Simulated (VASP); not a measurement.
# YRh2 (Fd-3m) in VASP: relaxation of cell and atoms with PBEsol

Aim: the relaxation of cell and atoms of YRh2 with PBEsol.

Program: VASP 6.6.1. These are calculated values, not measurements. Logs are shortened: lines on timing, memory, paths and dates and some standing lists are left out, and cuts for length are marked.

### Step 1. The cell of the first run

Symmetry: Fd-3m, No. 227, cubic system. The conventional cell has a = 7.498 Å, b = 7.498 Å, c = 7.498 Å, α = 90.00°, β = 90.00°, γ = 90.00°. Within 4.1 Å of Y (site symmetry -43m) lie 12 Rh at 3.11 Å and 4 Y at 3.25 Å. Rh (site symmetry -3m) has 6 Rh at 2.65 Å and 6 Y at 3.11 Å within 3.5 Å.

### Step 2. Relaxation of cell and atoms, PBEsol

Contents of INCAR:

```
PREC = Accurate
ENCUT = 600
EDIFF = 1E-7
ISMEAR = 0
SIGMA = 0.1
LREAL = F
LASPH = T
NELM = 80
ALGO = Fast
ISIF = 3
LWAVE = F
LCHARG = F
GGA = PS
IBRION = 2
NSW = 100
EDIFFG = -0.005
```

Contents of KPOINTS:

```
regular mesh
0
Gamma
  8 8 8
```

Contents of POSCAR:

```
YRh2
1.0
    0.0000000000      3.7490000000      3.7490000000
    3.7490000000      0.0000000000      3.7490000000
    3.7490000000      3.7490000000      0.0000000000
Y Rh
2 4
Direct
    0.0000000000      0.0000000000      0.0000000000
    0.2500000000      0.2500000000      0.2500000000
    0.6250000000      0.6250000000      0.6250000000
    0.1250000000      0.6250000000      0.6250000000
    0.6250000000      0.6250000000      0.1250000000
    0.6250000000      0.1250000000      0.6250000000
```

Potentials or basis: VASP PAW PBE potentials, release 64 (Y_sv, Rh_pv).

Launch:

```console
$ cat potpaw_PBE.64/Y_sv/POTCAR potpaw_PBE.64/Rh_pv/POTCAR > POTCAR
$ mpirun -np 1 vasp_std > vasp.out
```

OUTCAR:

```text
PREC = Accurate
   ENCUT = 600
   EDIFF = 1E-7
   ISMEAR = 0
   LREAL = F
   LASPH = T
   NELM = 80
   ISIF = 3
   GGA = PS
   IBRION = 2
   NSW = 100
   EDIFFG = -0.005

 ion  position               nearest neighbor table
   1  0.000  0.000  0.000-   3 3.11   5 3.11   6 3.11   3 3.11   4 3.11   5 3.11   3 3.11   4 3.11
                             6 3.11   4 3.11   5 3.11   6 3.11   2 3.25   2 3.25   2 3.25   2 3.25
   2  0.250  0.250  0.250-   4 3.11   5 3.11   6 3.11   3 3.11   4 3.11   6 3.11   3 3.11   4 3.11
                             5 3.11   3 3.11   5 3.11   6 3.11   1 3.25   1 3.25   1 3.25   1 3.25
   3  0.625  0.625  0.625-   4 2.65   5 2.65   6 2.65   5 2.65   6 2.65   4 2.65   1 3.11   2 3.11
                             1 3.11   2 3.11   1 3.11   2 3.11
   4  0.125  0.625  0.625-   3 2.65   5 2.65   6 2.65   3 2.65   5 2.65   6 2.65   2 3.11   1 3.11
                             1 3.11   2 3.11   2 3.11   1 3.11
   5  0.625  0.625  0.125-   3 2.65   3 2.65   4 2.65   6 2.65   6 2.65   4 2.65   1 3.11   2 3.11
                             1 3.11   2 3.11   1 3.11   2 3.11
   6  0.625  0.125  0.625-   3 2.65   5 2.65   3 2.65   4 2.65   5 2.65   4 2.65   2 3.11   1 3.11
                             2 3.11   2 3.11   1 3.11   1 3.11

  LATTYP: Found a face centered cubic cell.
 ALAT       =     7.4980000000

  Lattice vectors:

 A1 = (   0.0000000000,   3.7490000000,   3.7490000000)
 A2 = (   3.7490000000,   0.0000000000,   3.7490000000)
 A3 = (   3.7490000000,   3.7490000000,   0.0000000000)

Analysis of symmetry for initial positions (statically):
=====================================================================
 Subroutine PRICEL returns:
 Original cell was already a primitive cell.

 Routine SETGRP: Setting up the symmetry group for a
 face centered cubic supercell.

 Subroutine GETGRP returns: Found 48 space group operations
 (whereof 24 operations were pure point group operations)
 out of a pool of 48 trial point group operations.

The static configuration has the point symmetry T_d .
 The point group associated with its full space group is O_h .

Analysis of symmetry for dynamics (positions and initial velocities):
=====================================================================
 Subroutine PRICEL returns:
 Original cell was already a primitive cell.

 Routine SETGRP: Setting up the symmetry group for a
 face centered cubic supercell.

 Subroutine GETGRP returns: Found 48 space group operations
 (whereof 24 operations were pure point group operations)
 out of a pool of 48 trial point group operations.

The dynamic configuration has the point symmetry T_d .
 The point group associated with its full space group is O_h .

 Subroutine INISYM returns: Found 48 space group operations
 (whereof 24 operations are pure point group operations),
 and found     1 'primitive' translations

----------------------------------------------------------------------------------------

                                     Primitive cell

  volume of cell :     105.3844

  direct lattice vectors                    reciprocal lattice vectors
     0.000000000  3.749000000  3.749000000    -0.133368898  0.133368898  0.133368898
     3.749000000  0.000000000  3.749000000     0.133368898 -0.133368898  0.133368898
     3.749000000  3.749000000  0.000000000     0.133368898  0.133368898 -0.133368898

  length of vectors
     5.301886645  5.301886645  5.301886645     0.231001708  0.231001708  0.231001708

  position of ions in fractional coordinates (direct lattice)
     0.000000000  0.000000000  0.000000000
     0.250000000  0.250000000  0.250000000
     0.625000000  0.625000000  0.625000000
     0.125000000  0.625000000  0.625000000
     0.625000000  0.625000000  0.125000000
     0.625000000  0.125000000  0.625000000

  ion indices of the primitive-cell ions
   primitive index   ion index
                 1           1
                 2           2
                 3           3
                 4           4
                 5           5
                 6           6

----------------------------------------------------------------------------------------

 KPOINTS: regular mesh

Automatic generation of k-mesh.
 Grid dimensions read from file:
 generate k-points for:    8    8    8

 Generating k-lattice:

  Cartesian coordinates                     Fractional coordinates (reciprocal lattice)
    -0.016671112  0.016671112  0.016671112     0.125000000  0.000000000  0.000000000
     0.016671112 -0.016671112  0.016671112     0.000000000  0.125000000  0.000000000
     0.016671112  0.016671112 -0.016671112     0.000000000  0.000000000  0.125000000

  Length of vectors
     0.028875214  0.028875214  0.028875214

  Shift w.r.t. Gamma in fractional coordinates (k-lattice)
     0.000000000  0.000000000  0.000000000

 Subroutine IBZKPT returns following result:
 ===========================================

 Found     29 irreducible k-points:

 Following reciprocal coordinates:
            Coordinates               Weight
  0.000000  0.000000  0.000000      1.000000
  0.125000  0.000000  0.000000      8.000000
  0.250000  0.000000  0.000000      8.000000
  0.375000  0.000000  0.000000      8.000000
  0.500000  0.000000  0.000000      4.000000
  0.125000  0.125000  0.000000      6.000000
[... 16 lines left out ...]
  0.500000  0.250000  0.125000     48.000000
 -0.375000  0.250000  0.125000     24.000000
 [... further k-points ...]
   k-points           NKPTS =     29   k-points in BZ     NKDIM =     29   number of bands    NBANDS=     49
   number of dos      NEDOS =    301   number of ions     NIONS =      6
   total plane-waves  NPLWV =  74088
   dimension x,y,z NGX =    42 NGY =   42 NGZ =   42
   dimension x,y,z NGXF=    84 NGYF=   84 NGZF=   84
   ions per type =               2   4
   NGX,Y,Z   is equivalent  to a cutoff of  13.17, 13.17, 13.17 a.u.
   NGXF,Y,Z  is equivalent  to a cutoff of  26.34, 26.34, 26.34 a.u.
 SYSTEM =  unknown system
   PREC   = accura    normal or accurate (medium, high low for compatibility)
   ISTART =      0    job   : 0-new  1-cont  2-samecut
   ICHARG =      2    charge: 1-file 2-atom 10-const
   ISPIN  =      1    spin polarized calculation?
   LNONCOLLINEAR =      F non collinear calculations
   LSORBIT =      F    spin-orbit coupling
   LASPH  =      T    aspherical Exc in radial PAW
   ENCUT  =  600.0 eV  44.10 Ry    6.64 a.u.  10.59 10.59 10.59*2*pi/ulx,y,z
   NELM   =     80;   NELMIN=  2; NELMDL= -5     # of ELM steps
   EDIFF  = 0.1E-06   stopping-criterion for ELM
   LREAL  =      F    real-space projection
   EDIFFG = -.5E-02   stopping-criterion for IOM
   NSW    =    100    number of steps for IOM
   IBRION =      2    ionic relax: 0-MD 1-quasi-New 2-CG
   NFREE  =      1    steps in history (QN), initial steepest desc. (CG)
   ISIF   =      3    stress and relaxation
   ISYM   =      2    0-nonsym 1-usesym 2-fastsym
   POTIM  = 0.5000    time-step for ionic-motion
   TEBEG  =    0.0;   TEEND  =   0.0 temperature during run
   PSTRESS=    0.0 pullay stress
   NELECT =      82.0000    total number of electrons
   NUPDOWN=      -1.0000    fix difference up-down
   EMIN   =  10.00;   EMAX   =-10.00  energy-range for DOS
   EFERMI =   0.00;   METHOD = LEGACY
   ISMEAR =     0;   SIGMA  =   0.10  broadening in eV -4-tet -1-fermi 0-gaus
   EFERMI_NEDOS =   21; number of points for ismear=-14 and -15
   IALGO  =     68    algorithm
   IMIX   =      4    mixing-type and parameters
     AMIX     =   0.40;   BMIX     =  1.00
     AMIX_MAG =   1.60;   BMIX_MAG =  1.00
  volume/ion in A,a.u.               =      17.56       118.53
  Fermi-wavevector in a.u.,A,eV,Ry     =   1.505754  2.845462 30.848420  2.267295
  Thomas-Fermi vector in A             =   2.616561
   LORBIT       =      0    0 simple, 1 ext, 2 COOP (PROOUT), +10 PAW based schemes
   GGA     = PS    functional components
   LHFCALC =     F    Hartree Fock is set to
   AEXX    =    0.0000 exact exchange contribution
   IVDW    =     0    specifies the selected vdW correction
   LEPSILON=     F    determine dielectric tensor
   LRPA    =     F    only Hartree local field effects (RPA)
 conjugate gradient relaxation of ions
 non-spin polarized calculation
 RMM-DIIS sequential band-by-band and
 Gauss-broadening in eV      SIGMA  =   0.10
  energy-cutoff  :      600.00
  volume of cell :      105.38
 maximum number of plane-waves:      3543
   NGX = 21   NGY = 21   NGZ = 21

--------------------------------------- Ionic step        1  -------------------------------------------

 number of electron      81.9999991 magnetization

 Free energy of the ion-electron system (eV)
  ---------------------------------------------------
  ext. energy  EPLUGINS =         0.00000000
  ---------------------------------------------------
  free energy    TOTEN  =       -50.55881835 eV

  energy without entropy =      -50.54818073  energy(sigma->0) =      -50.55349954

------------------------ aborting loop because EDIFF is reached ----------------------------------------

  FORCE on cell =-STRESS in cart. coord.  units (eV):
  Direction    XX          YY          ZZ          XY          YZ          ZX
  --------------------------------------------------------------------------------------
  -------------------------------------------------------------------------------------
  Total       -2.4760478     -2.4760478     -2.4760478      0.0000000     -0.0000000      0.0000000
  in kB      -37.6437848    -37.6437848    -37.6437848      0.0000000     -0.0000000      0.0000000
  external PRESSURE =     -37.6437848 kB  Pullay stress =       0.0000000 kB
[... 65 lines left out ...]
  energy  without entropy=      -50.4970580537  energy(sigma->0) =      -50.50168571

--------------------------------------- Ionic step        3  -------------------------------------------

 number of electron      82.0000015 magnetization

 Free energy of the ion-electron system (eV)
  ---------------------------------------------------
  ext. energy  EPLUGINS =         0.00000000
  ---------------------------------------------------
  free energy    TOTEN  =       -50.58735131 eV

  energy without entropy =      -50.57728511  energy(sigma->0) =      -50.58231821

 E-fermi :   8.2683     XC(G=0): -12.6440

 val. band max:        8.2654777915   @ k =   0.2500   0.2500   0.0000
 cond. band min:       8.3588216161   @ k =  -0.3750   0.3750   0.1250
 fundamental gap:      0.0933438246
 Fermi energy:         8.2683428880

 k-point     1 :       0.0000    0.0000    0.0000
  band No.  band energies     occupation
      1     -38.4510      2.00000
      2     -38.0237      2.00000
      3     -38.0237      2.00000
      4     -38.0237      2.00000
      5     -37.8771      2.00000
      6     -37.8771      2.00000
[... 1237 lines left out ...]
     48      10.8899      0.00000
     49      11.4184      0.00000

 [... further k-points ...]

------------------------ aborting loop because EDIFF is reached ----------------------------------------

  FORCE on cell =-STRESS in cart. coord.  units (eV):
  Direction    XX          YY          ZZ          XY          YZ          ZX
  --------------------------------------------------------------------------------------
  -------------------------------------------------------------------------------------
  Total       -0.0267041     -0.0267041     -0.0267041      0.0000000      0.0000000      0.0000000
  in kB       -0.4152640     -0.4152640     -0.4152640      0.0000000      0.0000000      0.0000000
  external PRESSURE =      -0.4152640 kB  Pullay stress =       0.0000000 kB
[... 21 lines left out ...]
  FREE ENERGIE OF THE ION-ELECTRON SYSTEM (eV)
  ---------------------------------------------------
  free  energy   TOTEN  =       -50.5873513112 eV

  energy  without entropy=      -50.5772851127  energy(sigma->0) =      -50.58231821

 reached required accuracy - stopping structural energy minimisation
```

Run time: 15 min. Hardware: 1 thread of Intel Xeon Platinum 8559C (Emerald Rapids), shared host; peak memory 0.38 GiB.

What came out:

```
Free energy                           : -50.5874 eV
Relaxed volume                        : 17.17 Å³/atom
Relaxed cell                          : a = 5.262 Å, b = 5.262 Å, c = 5.262 Å, α = 60.00°, β = 60.00°, γ = 60.00°
Space group after relaxing (to 0.1 Å) : Fd-3m (No. 227)
Energy gained by relaxing             : 4.8 meV/atom
Ionic steps                           : 3
Pressure after relaxing               : 0.0 GPa
Band gap on the k mesh                : zero (bands 41 and 42 overlap by 1.08 eV)
```

The path:
| step | energy change (eV) | largest force (eV/Å) | pressure (GPa) | volume (Å³) |
| --- | --- | --- | --- | --- |
| 1 | 0.0000 | 0.0000 | -3.76 | 105.38 |
| 2 | 0.0525 | 0.0000 | 7.10 | 99.21 |
| 3 | -0.0285 | 0.0000 | -0.04 | 103.03 |

Final structure:
```xyz
6
Lattice="0.0000 3.7209 3.7209 3.7209 0.0000 3.7209 3.7209 3.7209 0.0000" Properties=species:S:1:pos:R:3 pbc="T T T"
Y     0.0000    0.0000    0.0000
Y     1.8604    1.8604    1.8604
Rh    4.6511    4.6511    4.6511
Rh    4.6511    2.7907    2.7907
Rh    2.7907    2.7907    4.6511
Rh    2.7907    4.6511    2.7907
```

Levels at points of the mesh, in eV from the Fermi level:
| k point | band 38 | band 39 | band 40 | band 41 | band 42 | band 43 | band 44 | band 45 |
| --- | --- | --- | --- | --- | --- | --- | --- | --- |
| (0.00, 0.00, 0.00) | -0.72 | -0.49 | -0.49 | 0.46 | 0.46 | 0.46 | 1.49 | 1.49 |
| (0.50, 0.00, 0.00) | -0.84 | -0.84 | -0.43 | -0.43 | 1.18 | 1.18 | 1.49 | 1.74 |
| (0.50, 0.50, 0.00) | -1.88 | -0.68 | -0.68 | -0.62 | -0.62 | 0.64 | 0.64 | 2.31 |

Caveat: the PAW data sets were made with another functional, which shifts forces and pressure a little.

The gap in the log of VASP goes by the Fermi energy; the results here count the filled bands.